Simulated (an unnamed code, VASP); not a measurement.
## Cross-check of BaNaLaWO6 between VASP and the unnamed code

Wanted: the spread between two codes on one cell, functional and k mesh. The cell is taken from a series of runs on this material, whose earlier steps may have relaxed, scaled, displaced or heated it; both programs get it as it stands.

Method: plane waves, with VASP 6.6.1 beside it; HSE06, in the unnamed code.

### 1. Set-up

Symmetry: F-43m, No. 216, cubic system. Conventional cell: a = 8.647 Å, b = 8.647 Å, c = 8.647 Å, α = 90.00°, β = 90.00°, γ = 90.00°. Na has 12 O at 3.07 Å nearest. Nearest to Ba lie 12 O at 3.07 Å. Nearest to La lie 6 O at 2.38 Å. W has 6 O at 1.94 Å nearest. O has 1 W at 1.94 Å and 1 La at 2.38 Å and 2 Ba at 3.07 Å and 2 Na at 3.07 Å nearest. Farther neighbours and most contacts between anions are not listed.

### 2. VASP: single point, HSE06

With cell and atoms fixed, the geometry can't cause a difference; cores, projectors, grids and the points listed under the comparison can.

Lines of VASP's logs that name or quote its potential files are left out.

The run reads the wave functions of an earlier VASP run, which isn't shown here.

INCAR

```
SYSTEM = BaNaLaWO6
PREC = Accurate
ENCUT = 520
EDIFF = 1E-06
NELM = 100
ISMEAR = 0
SIGMA = 0.01
LREAL = .FALSE.
ALGO = Normal
LHFCALC = .TRUE.
AEXX = 0.25
GGA = PE
HFSCREEN = 0.208
LASPH = .TRUE.
NBANDS = 45
PRECFOCK = Fast
LORBIT = 11
LWAVE = .FALSE.
LCHARG = .FALSE.
KPAR = 8
NCORE = 2
ISIF = 2
```

POSCAR

```
BaNaLaWO6
1.0
    0.0000000000      4.3237387100      4.3237387100
    4.3237387100      0.0000000000      4.3237387100
    4.3237387100      4.3237387100      0.0000000000
Na Ba La W O
1 1 1 1 6
Direct
    0.7500000000      0.7500000000      0.7500000000
    0.2500000000      0.2500000000      0.2500000000
    0.0000000000      0.0000000000      0.0000000000
    0.5000000000      0.5000000000      0.5000000000
    0.7244845028      0.2755154972      0.2755154972
    0.2755154972      0.7244845028      0.7244845028
    0.7244845028      0.7244845028      0.2755154972
    0.2755154972      0.2755154972      0.7244845028
    0.2755154972      0.7244845028      0.2755154972
    0.7244845028      0.2755154972      0.7244845028
```

KPOINTS

```
Automatic mesh
0
Gamma
4 4 4
0 0 0
```

The projector-augmented-wave data sets are Na_pv, Ba_sv, La, W and O (PBE family, release 64).

The run is started by

```sh
mpirun -np 16 vasp_std
```

Numbers of over 12 decimals in the logs are rounded to 6 here.

What it wrote:

```text
[banner, memory and clock lines left out]
running   16 mpi-ranks, on    1 nodes
 distrk:  each k-point on    2 cores,    8 groups
 distr:  one band on    2 cores,    1 groups

 POSCAR found type information on POSCAR NaBaLaW O
 POSCAR found :  5 types and      10 ions
 LDA part: xc-table for (Slater+PW92), standard interpolation
 found WAVECAR, reading the header
 POSCAR, INCAR and KPOINTS ok, starting setup
 FFT: planning ... GRIDC
 FFT: planning ... GRID_SOFT
 FFT: planning ... GRID
 reading WAVECAR
 the WAVECAR file was read successfully
 initial charge from wavefunction
 entering main loop
       N       E                     dE             d eps       ncg     rms          rms(c)
DAV:   1    -0.916472117077E+02   -0.91647E+02   -0.31309E+00  1104   0.180E+01    0.121E+01
DAV:   2    -0.915976841654E+02    0.49528E-01   -0.35282E-01  1163   0.508E+00    0.621E+00
DAV:   3    -0.915880620557E+02    0.96221E-02   -0.68119E-02  1112   0.149E+00    0.332E+00
DAV:   4    -0.915832035753E+02    0.48585E-02   -0.15397E-02  1248   0.837E-01    0.228E+00
DAV:   5    -0.915825555144E+02    0.64806E-03   -0.50289E-03  1168   0.362E-01    0.139E+00
DAV:   6    -0.915823908885E+02    0.16463E-03   -0.60306E-04  1312   0.140E-01    0.734E-01
DAV:   7    -0.915823377129E+02    0.53176E-04   -0.14271E-04  1104   0.589E-02    0.404E-01
DAV:   8    -0.915823253769E+02    0.12336E-04   -0.32462E-05  1248   0.344E-02    0.254E-01
DAV:   9    -0.915823229225E+02    0.24544E-05   -0.10313E-05  1160   0.191E-02    0.155E-01
DAV:  10    -0.915823234277E+02   -0.50521E-06   -0.16068E-06   672   0.953E-03
   1 F= -.91582323E+02 E0= -.91582323E+02  d E =-.571155E-15
```

Parts of OUTCAR (step 2):

```text
ion  position               nearest neighbor table
   1  0.750  0.750  0.750-
   2  0.250  0.250  0.250-   5 3.07   8 3.07   9 3.07   6 3.07   8 3.07  10 3.07   6 3.07   7 3.07
                             9 3.07   5 3.07   7 3.07  10 3.07   3 3.74   3 3.74   4 3.74   3 3.74
   3  0.000  0.000  0.000-   5 2.38   6 2.38   7 2.38   8 2.38   9 2.38  10 2.38   2 3.74   2 3.74
                             2 3.74   2 3.74
   4  0.500  0.500  0.500-   5 1.94   6 1.94   7 1.94   8 1.94   9 1.94  10 1.94   2 3.74   2 3.74
                             2 3.74   2 3.74
   5  0.724  0.276  0.276-   4 1.94   3 2.38   2 3.07   2 3.07
   6  0.276  0.724  0.724-   4 1.94   3 2.38   2 3.07   2 3.07
   7  0.724  0.724  0.276-   4 1.94   3 2.38   2 3.07   2 3.07
   8  0.276  0.276  0.724-   4 1.94   3 2.38   2 3.07   2 3.07
   9  0.276  0.724  0.276-   4 1.94   3 2.38   2 3.07   2 3.07
  10  0.724  0.276  0.724-   4 1.94   3 2.38   2 3.07   2 3.07

  LATTYP: Found a face centered cubic cell.
 ALAT       =     8.6474774200

 Subroutine GETGRP returns: Found 24 space group operations
 (whereof 24 operations were pure point group operations)

The static configuration has the point symmetry T_d .

 Found      8 irreducible k-points:

   k-points           NKPTS =      8   k-points in BZ     NKDIM =     64   number of bands    NBANDS=     45

   dimension x,y,z NGX =    48 NGY =   48 NGZ =   48
   dimension x,y,z NGXF=    96 NGYF=   96 NGZF=   96

   ENCUT  =  520.0 eV  38.22 Ry    6.18 a.u.  11.37 11.37 11.37*2*pi/ulx,y,z

   NELECT =      70.0000    total number of electrons

 k-points in reciprocal lattice and weights: Automatic mesh
   0.00000000  0.00000000  0.00000000       0.016
   0.25000000  0.00000000  0.00000000       0.125
   0.50000000  0.00000000  0.00000000       0.062
   0.25000000  0.25000000  0.00000000       0.094
   0.50000000  0.25000000  0.00000000       0.375
  -0.25000000  0.25000000  0.00000000       0.188
   0.50000000  0.50000000  0.00000000       0.047
  -0.25000000  0.50000000  0.25000000       0.094

  exchange ACFDT corr.  =         0.00000000  see jH, gK, PRB 81, 115126

 average (electrostatic) potential at core
       1 -40.0038       2 -32.3535       3 -95.2814       4 -40.2974       5 -64.6976
       6 -64.6976       7 -64.6976       8 -64.6976       9 -64.6976      10 -64.6976

 E-fermi :   1.4868

 k-point     1 :       0.0000    0.0000    0.0000
  band No.  band energies     occupation
    ...
     31       0.8330      2.00000
     32       0.8330      2.00000
     33       1.4350      2.00000
     34       1.4350      2.00000
     35       1.4350      2.00000
     36       5.2477      0.00000
     37       5.2477      0.00000
     38       5.2477      0.00000
     39       6.8939      0.00000
     40       8.4152      0.00000
    ...

 k-point     2 :       0.2500    0.0000    0.0000
  band No.  band energies     occupation
    ...
     31       0.5105      2.00000
     32       0.5105      2.00000
     33       1.2593      2.00000
     34       1.2593      2.00000
     35       1.3070      2.00000
     36       5.5921      0.00000
     37       5.6879      0.00000
     38       5.6879      0.00000
     39       7.5960      0.00000
     40       8.6705      0.00000
    ...

 k-point     3 :       0.5000    0.0000    0.0000
  band No.  band energies     occupation
    ...
     31       0.3837      2.00000
     32       0.6343      2.00000
     33       1.0651      2.00000
     34       1.0651      2.00000
     35       1.1328      2.00000
     36       5.9976      0.00000
     37       6.1372      0.00000
     38       6.1372      0.00000
     39       8.5311      0.00000
     40       8.5876      0.00000
    ...

  Total       -5.0655020     -5.0655020     -5.0655020      0.0000000      0.0000000     -0.0000000
  in kB      -50.2024323    -50.2024323    -50.2024323      0.0000000      0.0000000     -0.0000000
  external PRESSURE =     -50.2024323 kB  Pullay stress =       0.0000000 kB

  energy-cutoff  :      520.00
  volume of cell :      161.66
      direct lattice vectors                 reciprocal lattice vectors
     0.000000000  4.323738710  4.323738710    -0.115640660  0.115640660  0.115640660
     4.323738710  0.000000000  4.323738710     0.115640660 -0.115640660  0.115640660
     4.323738710  4.323738710  0.000000000     0.115640660  0.115640660 -0.115640660

 POSITION                                       TOTAL-FORCE (eV/Angst)
 -----------------------------------------------------------------------------------
      6.48561      6.48561      6.48561        -0.000000      0.000000      0.000000
      2.16187      2.16187      2.16187        -0.000000     -0.000000      0.000000
      0.00000      0.00000      0.00000        -0.000000      0.000000      0.000000
      4.32374      4.32374      4.32374        -0.000000      0.000000      0.000000
      2.38251      4.32374      4.32374         0.442364     -0.000000     -0.000000
      6.26496      4.32374      4.32374        -0.442364     -0.000000     -0.000000
      4.32374      4.32374      6.26496        -0.000000     -0.000000     -0.442364
      4.32374      4.32374      2.38251        -0.000000     -0.000000      0.442364
      4.32374      2.38251      4.32374        -0.000000      0.442364     -0.000000
      4.32374      6.26496      4.32374        -0.000000     -0.442364     -0.000000
 -----------------------------------------------------------------------------------
    total drift:                               -0.000006     -0.000006     -0.000006

  FREE ENERGIE OF THE ION-ELECTRON SYSTEM (eV)
  ---------------------------------------------------
  free  energy   TOTEN  =       -91.5823234277 eV

  energy  without entropy=      -91.5823234277  energy(sigma->0) =      -91.58232343

 total charge
# of ion       s       p       d       f       tot
--------------------------------------------------
    1        0.017   5.965   0.000   0.000   5.982
    2        1.990   5.626   0.178   0.000   7.794
    3        2.032   5.730   0.594   0.230   8.585
    4        0.843   1.144   4.047   0.000   6.034
    5        1.571   3.484   0.000   0.000   5.055
    6        1.571   3.484   0.000   0.000   5.055
    7        1.571   3.484   0.000   0.000   5.055
    8        1.571   3.484   0.000   0.000   5.055
    9        1.571   3.484   0.000   0.000   5.055
   10        1.571   3.484   0.000   0.000   5.055
--------------------------------------------------
tot         14.306  39.369   4.819   0.230  58.724

[... 3 further parts left out ...]
```

This run has no spin polarisation, so a moment on W, if there is one, isn't seen. Harder data sets than Ba_sv exist (the GW ones), and pressures, volumes and forces can shift noticeably with them. The data set W keeps the semicore shell frozen, which is cheaper and a little less accurate.

(Part 1 of 2 ends here.)

[Lines on the potential files, build, host, timing and source positions are cut from VASP's logs without a mark.]

[Logs are printed without paths, hosts, clocks, repeated set-up lines and the standing remarks that a program may print on its own settings, such as how far it seeks lower states.]

[Hosts, paths, dates, database ids (printed as entryN), source tags and the programs' standing remarks are cut or masked in the printed files.]

[VASP runs that did not converge can be left out without a line of their own.]
